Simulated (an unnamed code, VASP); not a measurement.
## MgO (Periclase) in two plane-wave programs

One calculation is typed for both programs; each brings its own data sets and cutoff. How far apart do they land?

Calculated with the unnamed code; plane waves, with VASP 6.6.1 beside it; single point at PBEsol.

The database entry behind the starting cell differs from later determinations by our own check (about 0.1 % long), so it need not match the best structure at ambient conditions.

## (1) Set-up

Symmetry: P1, No. 1, triclinic system. Conventional cell: a = 2.982 Å, b = 2.982 Å, c = 2.982 Å, α = 60.00°, β = 60.00°, γ = 60.00°. Nearest to Mg lie 6 O at 2.03 to 2.19 Å. O has 6 Mg at 2.03 to 2.19 Å nearest. Farther neighbours and most contacts between anions are not listed.

As a file:

```cif
data_structure
_symmetry_space_group_name_H-M 'P1'
_symmetry_Int_Tables_number 1
_cell_length_a 2.9819
_cell_length_b 2.9819
_cell_length_c 2.9819
_cell_angle_alpha 60.000
_cell_angle_beta 60.000
_cell_angle_gamma 60.000
_cell_volume 18.75
loop_
_atom_site_label
_atom_site_type_symbol
_atom_site_symmetry_multiplicity
_atom_site_Wyckoff_symbol
_atom_site_fract_x
_atom_site_fract_y
_atom_site_fract_z
_atom_site_occupancy
Mg1 Mg 1 a 0.02465 0.97628 0.99230 1
O1 O 1 a 0.49677 0.51065 0.49691 1
```

## (2) VASP: single point, PBEsol

A single point gives forces, pressure and levels at one fixed geometry, so differences don't come from the geometry; what else differs is listed under the comparison.

Lines of VASP's logs that name or quote its potential files are left out.

The input, INCAR:

```
SYSTEM = MgO
PREC = Accurate
ENCUT = 520
EDIFF = 1E-06
NELM = 100
ISMEAR = -1
SIGMA = 0.05
LREAL = .FALSE.
ALGO = Normal
GGA = PS
NBANDS = 10
LORBIT = 11
LWAVE = .FALSE.
LCHARG = .FALSE.
KPAR = 2
ISIF = 2
```

The input, POSCAR:

```
MgO
1.0
    0.0000000000      2.1085000000      2.1085000000
    2.1085000000      0.0000000000      2.1085000000
    2.1085000000      2.1085000000      0.0000000000
Mg O
1 1
Direct
   -0.0237230000      0.0067780000     -0.0077010000
    0.5106450000      0.4956740000      0.4969120000
```

The input, KPOINTS:

```
Automatic mesh
0
Gamma
9 9 9
0 0 0
```

The projector-augmented-wave data sets are Mg and O (PBE family, release 64).

The run is started by

```bash
> mpirun -np 2 vasp_std
```

Numbers of over 12 decimals in the logs are rounded to 6 here.

The program printed:

```text
[banner, memory and clock lines left out]
running    2 mpi-ranks, on    1 nodes
 distrk:  each k-point on    1 cores,    2 groups
 distr:  one band on    1 cores,    1 groups

 POSCAR found type information on POSCAR MgO
 POSCAR found :  2 types and       2 ions
|                                                                             |
|               ----> ADVICE to this user running VASP <----                  |
|                                                                             |
|     You enforced a specific xc type in the INCAR file but a different       |
|     [... a line on the potential file left out ...]
|     I HOPE YOU KNOW WHAT YOU ARE DOING!                                     |
|                                                                             |

 LDA part: xc-table for (Slater+PW92), standard interpolation
 POSCAR, INCAR and KPOINTS ok, starting setup
 FFT: planning ... GRIDC
 FFT: planning ... GRID_SOFT
 FFT: planning ... GRID
 WAVECAR not read
 entering main loop
       N       E                     dE             d eps       ncg     rms          rms(c)
DAV:   1     0.119462548024E+02    0.11946E+02   -0.46242E+03  8532   0.706E+02
DAV:   2    -0.133376798765E+02   -0.25284E+02   -0.24516E+02  8332   0.136E+02
DAV:   3    -0.138856735522E+02   -0.54799E+00   -0.54739E+00  8520   0.178E+01
DAV:   4    -0.138869717414E+02   -0.12982E-02   -0.12982E-02  8050   0.980E-01
DAV:   5    -0.138869757394E+02   -0.39980E-05   -0.39980E-05  8178   0.541E-02    0.670E+00
DAV:   6    -0.125251159108E+02    0.13619E+01   -0.79841E+00  7464   0.166E+01    0.221E+00
DAV:   7    -0.125008858113E+02    0.24230E-01   -0.45855E-02  7930   0.214E+00    0.130E+00
DAV:   8    -0.124874254184E+02    0.13460E-01   -0.22984E-02  7430   0.188E+00    0.198E-01
DAV:   9    -0.124872064506E+02    0.21897E-03   -0.34085E-04  8420   0.146E-01    0.122E-01
DAV:  10    -0.124871600697E+02    0.46381E-04   -0.29486E-04  7870   0.143E-01    0.847E-03
DAV:  11    -0.124871594115E+02    0.65825E-06   -0.33380E-06  7836   0.184E-02
   1 F= -.12487159E+02 E0= -.12487159E+02  d E =-.478092E-10
```

OUTCAR, selected parts (step 2):

```text
ion  position               nearest neighbor table
   1  0.976  0.007  0.992-   2 2.03   2 2.06   2 2.10   2 2.12   2 2.16   2 2.19
   2  0.511  0.496  0.497-   1 2.03   1 2.06   1 2.10   1 2.12   1 2.16   1 2.19

  LATTYP: Found a face centered cubic cell.
 ALAT       =     4.2170000000

 Subroutine GETGRP returns: Found  1 space group operations
 (whereof  1 operations were pure point group operations)

The static configuration has the point symmetry C_1 .

 Found    365 irreducible k-points:

   k-points           NKPTS =    365   k-points in BZ     NKDIM =    365   number of bands    NBANDS=     10

   dimension x,y,z NGX =    24 NGY =   24 NGZ =   24
   dimension x,y,z NGXF=    48 NGYF=   48 NGZF=   48

   ENCUT  =  520.0 eV  38.22 Ry    6.18 a.u.   5.54  5.54  5.54*2*pi/ulx,y,z

   NELECT =       8.0000    total number of electrons

 k-points in reciprocal lattice and weights: Automatic mesh
   0.00000000  0.00000000  0.00000000       0.001
   0.11111111  0.00000000  0.00000000       0.003
   0.00000000  0.11111111  0.00000000       0.003
   0.00000000  0.00000000  0.11111111       0.003
   0.11111111  0.11111111  0.11111111       0.003
   0.22222222  0.00000000  0.00000000       0.003
   0.00000000  0.22222222  0.00000000       0.003
   0.00000000  0.00000000  0.22222222       0.003
   0.22222222  0.22222222  0.22222222       0.003
[...]
-0.44444444  0.22222222 -0.22222222       0.003
   0.22222222  0.44444444 -0.33333333       0.003

 average (electrostatic) potential at core
       1 -34.6987       2 -69.5910

 E-fermi :   4.0256

 k-point     1 :       0.0000    0.0000    0.0000
  band No.  band energies     occupation
      1     -14.1517      2.00000
      2       3.0178      2.00000
      3       3.0298      2.00000
      4       3.0339      2.00000
      5       7.6298      0.00000
      6      18.6542      0.00000
      7      18.6870      0.00000
      8      18.7091      0.00000
      9      22.4652      0.00000
    ...

 k-point     2 :       0.1111    0.0000    0.0000
  band No.  band energies     occupation
      1     -14.0202      2.00000
      2       2.2380      2.00000
      3       2.9359      2.00000
      4       2.9481      2.00000
      5       8.3900      0.00000
      6      17.2284      0.00000
      7      18.9437      0.00000
      8      18.9779      0.00000
      9      23.5343      0.00000
    ...

 k-point     3 :       0.0000    0.1111    0.0000
  band No.  band energies     occupation
      1     -14.0202      2.00000
      2       2.2274      2.00000
      3       2.9434      2.00000
      4       2.9560      2.00000
      5       8.3866      0.00000
      6      17.1952      0.00000
      7      18.9591      0.00000
      8      18.9985      0.00000
      9      23.5361      0.00000
    ...

  Total       -0.1050878      0.1684922     -0.0136397      0.0075964     -0.0277655      0.0043639
  in kB       -8.9807352     14.3992391     -1.1656427      0.6491836     -2.3728200      0.3729320
  external PRESSURE =       1.4176204 kB  Pullay stress =       0.0000000 kB

  energy-cutoff  :      520.00
  volume of cell :       18.75
      direct lattice vectors                 reciprocal lattice vectors
     0.000000000  2.108500000  2.108500000    -0.237135404  0.237135404  0.237135404
     2.108500000  0.000000000  2.108500000     0.237135404 -0.237135404  0.237135404
     2.108500000  2.108500000  0.000000000     0.237135404  0.237135404 -0.237135404

 POSITION                                       TOTAL-FORCE (eV/Angst)
 -----------------------------------------------------------------------------------
      2.10655      4.15074      2.07277        -0.070272      0.454718      0.258323
      2.09287      2.12443      2.12182         0.070272     -0.454718     -0.258323
 -----------------------------------------------------------------------------------
    total drift:                                0.000069     -0.000223     -0.000104

  FREE ENERGIE OF THE ION-ELECTRON SYSTEM (eV)
  ---------------------------------------------------
  free  energy   TOTEN  =       -12.4871594115 eV

  energy  without entropy=      -12.4871594114  energy(sigma->0) =      -12.48715941

 total charge
# of ion       s       p       d       tot
------------------------------------------
    1        0.151   0.182   0.080   0.413
    2        1.538   3.541   0.000   5.079
--------------------------------------------------
tot          1.688   3.723   0.080   5.492

[... 3 further parts left out ...]
```

The run ends at a pressure of 0.14 GPa, with forces up to 0.53 eV/Å.

## (3) the unnamed code: single point, PBEsol

The unnamed code runs on its default PAW (the set named soft_2) files.

The same cell, functional, mesh and smearing now go to the unnamed code, which takes its cutoff from its data sets.

The input, input.yaml:

```yaml
crystal:
  lattice:
    - [0.0, 2.1085, 2.1085]
    - [2.1085, 0.0, 2.1085]
    - [2.1085, 2.1085, 0.0]
  atoms:
    - { symbol: Mg, position: [-0.023723, 0.006778, -0.007701] }
    - { symbol: O, position: [0.510645, 0.495674, 0.496912] }
hamiltonian:
  xc: pbesol
  pseudopotentials: { kind: paw }
kpoints:
  mp_grid: { grid: [9, 9, 9] }
scf:
  occupations: { method: fermi_dirac, width: 0.05 }
  n_extra_bands: 4
output:
  forces: true
  stress: true
  eigenvalues: true
```

The run is started by

```bash
> dft run input.yaml --threads 2 --pin off --max-ram 4608MiB --backend cpu --events-out ev --progress --plain --runs-dir out
```

The program printed:

```text
scf.n_extra_bands = 4 over 8 filled bands (N_el = 16.0): the run solves 12 bands
Engine: dft, x86_64-unknown-linux-gnu
Pseudopotentials: kind: paw
Pseudopotential: Mg, paw, valence charge 10, recommended cutoff 420 eV (normal), Mg.paw
Pseudopotential: O, paw, valence charge 6, recommended cutoff 420 eV (normal), O.paw
Functional definition: PBEsol
  exchange = pbesol_x
  correlation = pbesol_c
Crystal: 2 atoms, lattice volume = 18.748 Å³
Basis set: ecut = 420 eV, 339 PW (Γ), exchange–correlation on 40×40×40 points (8 copies of the dense FFT grid, shifted against one another)
Bands: 12, of which v1, the nominal top of the filled ones, is band 8 counted from 1 (7 counted from 0)
Symmetry: 1 space group operations
Space group: P1 (ITA 1), of the structure as read, at distance tolerance 2.7e-5 Å
k-points: 365 of 729 (time reversal used)
Non-local potential: Mg, projectors of the file, l = 0: 3, l = 1: 2, l = 2: 1
Non-local potential: O, projectors of the file, l = 0: 2, l = 1: 2, l = 2: 1
PAW form: soft (Blöchl's): semilocal exchange-correlation on the pseudo side does not see the compensation charge
PAW frozen core: Mg, regenerated for the run's functional, and the local potential with it (the file was generated under x = pbe(κ = 0.804, μ = 0.219515), c = pbe(β = 0.066725))
PAW frozen core: O, regenerated for the run's functional, and the local potential with it (the file was generated under x = pbe(κ = 0.804, μ = 0.219515), c = pbe(β = 0.066725))
PAW one-centre angular grid: Mg, 110 points (default); XC on 64 Gauss nodes
PAW one-centre angular grid: O, 110 points (default); XC on 64 Gauss nodes
Initial density: superposition of atomic densities (neutral atoms: chi_scale 0, normalization atom), corrected by the library's trained network
Initial wavefunctions: pseudopotential atomic-orbital guess
Functional: x = pbesol(κ = 0.804, μ = 0.123457), c = pbesol(β = 0.046)
SCF iter   1: F=—  HF=-2475.855804 eV  |F-HF|=—  |Δ(HF+E_count)|=         —  Δρ=1.46e-2  dr2=3.17e-2  ethr=1.77e-3  ⟨swp⟩=5.6  Hψ=24924  notcnv=0
preconditioner: auto → none  [insulator: Δε(μ)=4.469 eV  Ē_g=18.249 eV  σ=0.050 eV  W_gap=1.00  n_scr=8 (ndim 8)  ℏωp=24.3 eV  f_vac=0.000  D(μ)=0.00/eV (n_scr^D=0)  ε∞_Penn≈2.8]
SCF iter   2: F=—  HF=-2475.847250 eV  |F-HF|=—  |Δ(HF+E_count)|=   8.55e-3  Δρ=4.12e-3  dr2=3.11e-3  ethr=1.98e-4  ⟨swp⟩=2.0  Hψ=8688  notcnv=0
SCF iter   3: F=—  HF=-2475.846466 eV  |F-HF|=—  |Δ(HF+E_count)|=   7.84e-4  Δρ=6.60e-4  dr2=4.40e-5  ethr=1.94e-5  ⟨swp⟩=2.0  Hψ=5862  notcnv=0
SCF iter   4: F=—  HF=-2475.846456 eV  |F-HF|=—  |Δ(HF+E_count)|=   9.57e-6  Δρ=1.19e-4  dr2=1.02e-6  ethr=2.75e-7  ⟨swp⟩=2.9  Hψ=7275  notcnv=0
SCF iter   5: F=—  HF=-2475.846455 eV  |F-HF|=—  |Δ(HF+E_count)|=   9.26e-7  Δρ=3.85e-5  dr2=1.10e-7  ethr=6.34e-9  ⟨swp⟩=2.0  Hψ=5892  notcnv=0
SCF iter   6: F=-2475.846455 eV  HF=-2475.846455 eV  |F-HF|=7.87e-10  |Δ(HF+E_count)|=   5.70e-8  Δρ=4.41e-6  dr2=1.96e-9  ethr=6.25e-10  ⟨swp⟩=5.0  Hψ=19864  notcnv=0
SCF 1 converged in 6 iterations: F = -2475.846455 eV  dr2 = 1.96e-9
  greatest PAW one-centre occupation: 1.000 electrons in one spin orbital (limit 2), on the Mg atom at site 0 (counted from 0), in its partial waves of l = 0
SCF converged after 6 iterations
Free energy (F): -2475.846455 eV
Harris-Foulkes:  -2475.846455 eV  (|F-HF|=7.87e-10)
Internal energy: -2475.846455 eV  (E = F + TS)
E sigma→0 (E₀):  -2475.846455 eV
Fermi energy:    10.307972 eV
--- Per-component energies (eV) ---
  E_band       = -292.805825
  E_kinetic    = 254.976554
  E_local      = -1605.067666  (includes V_loc(G=0)·N_el)
  E_nonlocal   = 143.763402
  E_hartree    = 554.321570
  E_xc         = -103.904119
  E_vxc        = -133.881281  (∫ρ·V_xc dr)
  E_paw        = -433.078139  (= ΣΔE_a)
  E_vpaw       = -61.241702  (= ΣTr[D̂ρ^β])
  E_aug_tail   = 0.002502  (compensation charges beyond the density's cutoff)
  E_ewald      = -1286.954710
  E_core_change = 0.094150  (= ΣΔE_core)
  E_smearing   = -0.000000  (= −TS)
  E_closure    = 0.000000  (closes the sum)
  Σ components = -2475.846455   (vs F -2475.846455, Δ=0.00e0)
--- Forces (eV/Å), atoms counted from 1 ---
  atom   1  Mg    -0.06956376     0.45015842     0.25577978
  atom   2  O      0.06956415    -0.45015927    -0.25578034
  max |Σ_I F_I| component: 8.51e-7 eV/Å
--- Stress (GPa, compression-positive) ---
       -0.471967       0.063559       0.036567
        0.063559       1.840720      -0.231904
        0.036567      -0.231905       0.301158
  P = ⅓ Tr σ = 0.5566 GPa (5.566 kbar)
--- Band table (eV; the first three rows and the last of 365) ---
  k-point 0: bands = [... 4 lower, -9.2106, 7.9477, 7.9597, 7.9638, 12.5586, 23.6254, 23.6578, 23.6796]
  k-point 1: bands = [... 4 lower, -9.0750, 7.1573, 7.8758, 7.8856, 13.3147, 22.1456, 23.9317, 23.9638]
  k-point 2: bands = [... 4 lower, -8.7112, 5.6541, 7.6775, 7.6878, 14.6323, 20.5769, 24.4117, 24.4326]
  k-point 364: bands = [... 4 lower, -7.8366, 3.5003, 6.8534, 7.2380, 16.2821, 20.2826, 22.8959, 24.4308]
```

The job ended after 4.2 s (2 threads of Intel Xeon Platinum 8259CL at 2.50GHz (Skylake/Cascade Lake), shared host; peak memory 0.44 GiB).

Reading the cycles: dr2 is the Hartree energy of the density residual (eV), the measure of convergence; HF is the Harris–Foulkes estimate of the energy, which meets the free energy F at convergence.

The run ends at a pressure of 0.56 GPa, with forces up to 0.52 eV/Å.

## (4) Side by side

Known differences besides the PAW data sets themselves: the data sets hold 16 valence electrons in the unnamed code (default PAW (the set named soft_2) files) and 8 in VASP; the cutoff is 420 eV in the unnamed code and 520 eV in VASP; the unnamed code makes its cores anew for this functional, VASP keeps those of its PBE data sets; VASP leaves aspherical gradient terms in its spheres out (LASPH is not set), the unnamed code keeps them. Total energies have different zeros and are not compared.

Compared:

| quantity | unnamed code | VASP | difference |
| --- | --- | --- | --- |
| pressure (GPa) | 0.56 | 0.14 | +0.41 |
| gap on the k mesh (eV) | 4.595 | 4.596 | -0.001 |

Forces (eV/Å; atoms numbered as in POSCAR):

| atom | unnamed code x, y, z | VASP x, y, z |
| --- | --- | --- |
| Mg1 | -0.070, 0.450, 0.256 | -0.070, 0.455, 0.258 |
| O2 | 0.070, -0.450, -0.256 | 0.070, -0.455, -0.258 |

The forces differ by 3.0 meV/Å r.m.s., which is 1.0 % of the r.m.s. force of 0.30 eV/Å (both taken over all components). The unnamed code's pressure holds a Pulay correction of 0.66 GPa; VASP's holds none.

## (5) Outcome

- r.m.s. force difference (single point, PBEsol): 1.00 % of the r.m.s. force

In words: The r.m.s. force difference is 1.00 % of the r.m.s. force (single point, PBEsol), within the 3 % picked in this series as the mark of a large difference. Differences of this kind measure data sets and numerical settings, not the functional's error against experiment.

[Lines on the potential files, build, host, timing and source positions are cut from VASP's logs without a mark.]

[Logs are printed without paths, hosts, clocks, repeated set-up lines and the standing remarks that a program may print on its own settings, such as how far it seeks lower states.]

[Hosts, paths, dates, database ids (printed as entryN), source tags and the programs' standing remarks are cut or masked in the printed files.]
